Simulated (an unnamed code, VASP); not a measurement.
# Cross-check of BaS between VASP and the unnamed code, part 2 of 2

Aim: how closely do two programs agree when they are given the same cell, functional and k mesh?

VASP 6.6.1 and the unnamed code.

So far: Set-up; VASP: zone-centre phonons, LDA.

## 3. The unnamed code: zone-centre phonons, LDA

Level of this step: the unnamed code beside VASP: Kohn-Sham DFT, plane waves, LDA (unnamed code).

The unnamed code runs on its default PAW (the set named soft_2) files.

The same cell, functional (in two slightly different forms) and mesh now go to the unnamed code, which takes its cutoff from its data sets.

Contents of input.yaml:

```yaml
crystal:
  lattice:
    - [0.0, 3.1826157324, 3.1826157324]
    - [3.1826157324, 0.0, 3.1826157324]
    - [3.1826157324, 3.1826157324, 0.0]
  atoms:
    - { symbol: Ba, position: [0.0, 0.0, 0.0] }
    - { symbol: S, position: [0.5, 0.5, 0.5] }
hamiltonian:
  xc: lda
  pseudopotentials: { kind: paw }
kpoints:
  mp_grid: { grid: [12, 12, 12] }
scf:
  occupations: { method: fixed }
phonons:
  method: dfpt
  qpoints: [[0, 0, 0]]
  dielectric: true
  rigid_motions: translations
```

Launch:

```sh
> dft run input.yaml --threads 4 --pin off --max-ram 9216MiB --backend cpu --events-out ev --progress --plain --runs-dir out
```

Numbers of over 12 decimals in the logs are rounded to 6 here.

Log:

```text
Engine: dft, x86_64-unknown-linux-gnu
Pseudopotentials: kind: paw
Pseudopotential: Ba, paw, valence charge 10, recommended cutoff 420 eV (normal), Ba.paw
Pseudopotential: S, paw, valence charge 6, recommended cutoff 420 eV (normal), S.paw
Functional definition: SPW92
  exchange = slater_x
  correlation = pw_c
Crystal: 2 atoms, lattice volume = 64.474 Å³
Basis set: ecut = 420 eV, 1243 PW (Γ), exchange–correlation on 64×64×64 points (8 copies of the dense FFT grid, shifted against one another)
Bands: 12, of which v1, the nominal top of the filled ones, is band 8 counted from 1 (7 counted from 0)
Symmetry: 48 space group operations
k-points: 163 of 1728 (irreducible under 8 space group operations, time reversal used)
Non-local potential: Ba, projectors of the file, l = 0: 3, l = 1: 2, l = 2: 2, l = 3: 2
Non-local potential: S, projectors of the file, l = 0: 2, l = 1: 2, l = 2: 2
PAW form: soft (Blöchl's): semilocal exchange-correlation on the pseudo side does not see the compensation charge
PAW frozen core: Ba, regenerated for the run's functional, and the local potential with it (the file was generated under x = pbe(κ = 0.804, μ = 0.219515), c = pbe(β = 0.066725))
PAW frozen core: S, regenerated for the run's functional, and the local potential with it (the file was generated under x = pbe(κ = 0.804, μ = 0.219515), c = pbe(β = 0.066725))
PAW one-centre angular grid: Ba, 194 points (default); XC on 64 Gauss nodes
PAW one-centre angular grid: S, 110 points (default); XC on 64 Gauss nodes
Initial density: superposition of atomic densities (neutral atoms: chi_scale 0, normalization atom), corrected by the library's trained network
Initial wavefunctions: pseudopotential atomic-orbital guess
Functional: x = slater, c = lda
SCF iter   1: F=—  HF=-6653.450116 eV  |F-HF|=—  |Δ(HF+E_count)|=         —  Δρ=5.43e-3  dr2=3.25e-2  ethr=1.77e-3  ⟨swp⟩=5.8  Hψ=11810  notcnv=0  defer=261
preconditioner: auto → none  [insulator: Δε(μ)=1.853 eV  Ē_g=11.773 eV  n_scr=14 (ndim 8)  ℏωp=17.3 eV  f_vac=0.000  ε∞_Penn≈3.2]
SCF iter   2: F=—  HF=-6653.441710 eV  |F-HF|=—  |Δ(HF+E_count)|=   8.41e-3  Δρ=2.76e-3  dr2=4.64e-3  ethr=2.03e-4  ⟨swp⟩=3.2  Hψ=4422  notcnv=0  defer=312
SCF iter   3: F=—  HF=-6653.440342 eV  |F-HF|=—  |Δ(HF+E_count)|=   1.37e-3  Δρ=1.20e-3  dr2=6.13e-4  ethr=2.90e-5  ⟨swp⟩=2.7  Hψ=3059  notcnv=0  defer=321
SCF iter   4: F=—  HF=-6653.440199 eV  |F-HF|=—  |Δ(HF+E_count)|=   1.43e-4  Δρ=2.23e-4  dr2=1.65e-5  ethr=3.83e-6  ⟨swp⟩=1.1  Hψ=1980  notcnv=0  defer=311
SCF iter   5: F=—  HF=-6653.440195 eV  |F-HF|=—  |Δ(HF+E_count)|=   3.77e-6  Δρ=2.87e-5  dr2=2.38e-7  ethr=1.03e-7  ⟨swp⟩=2.0  Hψ=3042  notcnv=0  defer=115
SCF iter   6: F=—  HF=-6653.440194 eV  |F-HF|=—  |Δ(HF+E_count)|=   9.25e-7  Δρ=4.40e-6  dr2=2.19e-8  ethr=1.49e-9  ⟨swp⟩=2.5  Hψ=3249  notcnv=0  defer=7
SCF iter   7: F=—  HF=-6653.440194 eV  |F-HF|=—  |Δ(HF+E_count)|=   5.60e-9  Δρ=5.79e-7  dr2=2.61e-10  ethr=1.37e-10  ⟨swp⟩=2.0  Hψ=2442  notcnv=0  defer=7
SCF iter   8: F=-6653.440194 eV  HF=-6653.440194 eV  |F-HF|=0.00e0  |Δ(HF+E_count)|=  3.00e-11  Δρ=3.28e-8  dr2=2.10e-13  ethr=1.00e-12  ⟨swp⟩=8.2  Hψ=14107  notcnv=0
SCF 1 converged in 8 iterations: F = -6653.440194 eV  dr2 = 2.10e-13
  greatest PAW one-centre occupation: 0.956 electrons in one spin orbital (limit 2), on the Ba atom at site 0 (counted from 0), in its partial waves of l = 0
NSCF: frozen V_eff on 1 k-points
DFPT response loops at Γ: preconditioner auto → none (the input reference at scf.mixing.eps_inf says where Resta's filter doesn't serve); β = 0.50; Broyden in place of MSR1
SCF converged after 8 iterations
Free energy (F): -6653.440194 eV
Harris-Foulkes:  -6653.440194 eV  (|F-HF|=0.00e0)
Internal energy: -6653.440194 eV  (E = F + TS)
E sigma→0 (E₀):  -6653.440194 eV
Fermi energy:    5.633541 eV
--- Per-component energies (eV) ---
  E_band       = -53.271968
  E_kinetic    = 276.505613
  E_local      = -401.563628  (includes V_loc(G=0)·N_el)
  E_nonlocal   = 89.260253
  E_hartree    = 125.770293
  E_xc         = -264.170875
  E_vxc        = -224.906446  (∫ρ·V_xc dr)
  E_paw        = -5626.465472  (= ΣΔE_a)
  E_vpaw       = -44.108347  (= ΣTr[D̂ρ^β])
  E_aug_tail   = -0.000001  (compensation charges beyond the density's cutoff)
  E_ewald      = -853.212091
  E_core_change = 0.435713  (= ΣΔE_core)
  E_smearing   = -0.000000  (= −TS)
  E_closure    = 0.000000  (closes the sum)
  Σ components = -6653.440194   (vs F -6653.440194, Δ=0.00e0)
--- Band table (eV; the first three rows and the last of 163) ---
  k-point 0: bands = [... 4 lower, -4.6450, 5.6335, 5.6335, 5.6335, 9.0695, 9.4443, 9.4443, 9.4443]
  k-point 1: bands = [... 4 lower, -4.4510, 5.4279, 5.5375, 5.5375, 9.3156, 9.4705, 9.5459, 9.5459]
  k-point 2: bands = [... 4 lower, -4.1172, 4.9661, 5.3023, 5.3023, 9.4230, 9.8399, 9.8399, 10.0818]
  k-point 162: bands = [... 4 lower, -3.9528, 4.5267, 5.1942, 5.1942, 9.7743, 9.7743, 11.9509, 12.4589]
--- Phonons (Γ-DFPT): 2 representative perturbations + reference, on 163 of 1728 k-points (Σ response iterations 6) ---
  k mesh reduced under 8 symmetry operations, with k and −k counted as one. Each operation leaves every solved perturbation unchanged. A smaller set is not considered because the run solves the response to a homogeneous field
  ASR residual: 3.302e-5 → 0.000e0 eV/Å²; symmetrization residual: 1.449e-7 eV/Å²
  ASR residual per site (eV/Å²): 1.07e-5 3.30e-5
  Γ frequencies (cm⁻¹): 0.00 0.00 0.00 136.26 136.26 136.26
  ε∞ (high-frequency dielectric tensor):
        4.999425    -0.000000     0.000000
        0.000000     4.999425    -0.000000
        0.000000     0.000000     4.999425
  ε⁰ (static dielectric tensor: ions relaxed, cell fixed):
       15.757915    -0.000000    -0.000000
       -0.000000    15.757915     0.000000
       -0.000000     0.000000    15.757915
  ε⁰ − ε∞ (ionic part):
       10.758491    -0.000000    -0.000000
       -0.000000    10.758491     0.000000
       -0.000000     0.000000    10.758491
  softest optical mode at Γ: 136.26 cm⁻¹; the repairs (sum rule, projections) moved no ω² at Γ by more than (0.54 cm⁻¹)²
  Born effective charges Z* (e; rows j = field, columns β = displacement):
    site 0:
         2.60821    0.00000   -0.00000
        -0.00000    2.60821   -0.00000
         0.00000    0.00000    2.60821
    site 1:
        -2.60821   -0.00000    0.00000
         0.00000   -2.60821    0.00000
         0.00000   -0.00000   -2.60821
  Z* charge neutrality: 1.891e-5 e pre-enforcement
  k-mesh period / interband length: 54.0 Å / 2.10 Å = 25.75 at k = (0.0000, 0.0000, 0.0000), direct gap 3.436 eV — 14 or more, which is no proof of convergence
  optical modes at Γ without the LO–TO term, one row a degenerate level:
      ω (cm⁻¹)  modes    IR ((D/Å)²/amu)
        136.26      3            18.1146
  optical modes at Γ + LO–TO along q̂ = [1.0000, 0.0000, 0.0000]:
      ω (cm⁻¹)  modes    IR ((D/Å)²/amu)
        136.26      2            12.0764
        241.91      1             6.0382
  optical modes at Γ + LO–TO along q̂ = [0.0000, 1.0000, 0.0000]:
      ω (cm⁻¹)  modes    IR ((D/Å)²/amu)
        136.26      2            12.0764
        241.91      1             6.0382
  optical modes at Γ + LO–TO along q̂ = [0.0000, 0.0000, 1.0000]:
      ω (cm⁻¹)  modes    IR ((D/Å)²/amu)
        136.26      2            12.0764
        241.91      1             6.0382
--- Phonons (arbitrary-q DFPT): 1 explicit q-point ---
  q = [0, 0, 0] (of the zone-centre solve; hermiticity 1.63e-7, symmetrization 1.39e-14): -0.00 0.00 0.00 136.26 136.26 136.26
  sum rule: each row above includes the acoustic sum rule's correction from the zone centre's row sums; it moved no ω² by more than (0.53 cm⁻¹)²
```

Run time: 8.6 s. Hardware: 4 threads of Intel Xeon 6975P-C (Granite Rapids), shared host; peak memory 0.84 GiB; 32 s of CPU time.

## 4. Side by side

Known differences besides the PAW data sets themselves: the two LDA forms differ slightly; the cutoff is 420 eV in the unnamed code and 500 eV in VASP; the unnamed code makes its cores anew for this functional, VASP keeps those of its LDA data sets. Total energies have different zeros and are not compared.

Compared:

```csv
quantity,unnamed code,VASP,difference
ε∞ xx,5.00,5.12,-2.39 %
ε∞ yy,5.00,5.12,-2.39 %
ε∞ zz,5.00,5.12,-2.39 %
Born charge of Ba1 (mean of the diagonal) (e),2.61,2.62,-0.01
Born charge of S2 (mean of the diagonal) (e),-2.61,-2.62,+0.01
mode 4 to 6 (cm⁻¹),136.3,143.5,-5.02 %
```

## 5. Outcome

| Property | Result |
| --- | --- |
| difference in mode 4 to 6 (zone-centre phonons, LDA) | -5.0 % |

**Reading.** The difference in mode 4 to 6 is -5.0 % (zone-centre phonons, LDA), beyond the 3 % picked in this series as the mark of a large difference. Differences of this kind measure data sets and numerical settings, not the functional's error against experiment.

[Lines on the potential files, build, host, timing and source positions are cut from VASP's logs without a mark.]

[Logs are printed without paths, hosts, clocks, repeated set-up lines and the standing remarks that a program may print on its own settings, such as how far it seeks lower states.]

[Hosts, paths, dates, database ids (printed as entryN), source tags and the programs' standing remarks are cut or masked in the printed files.]
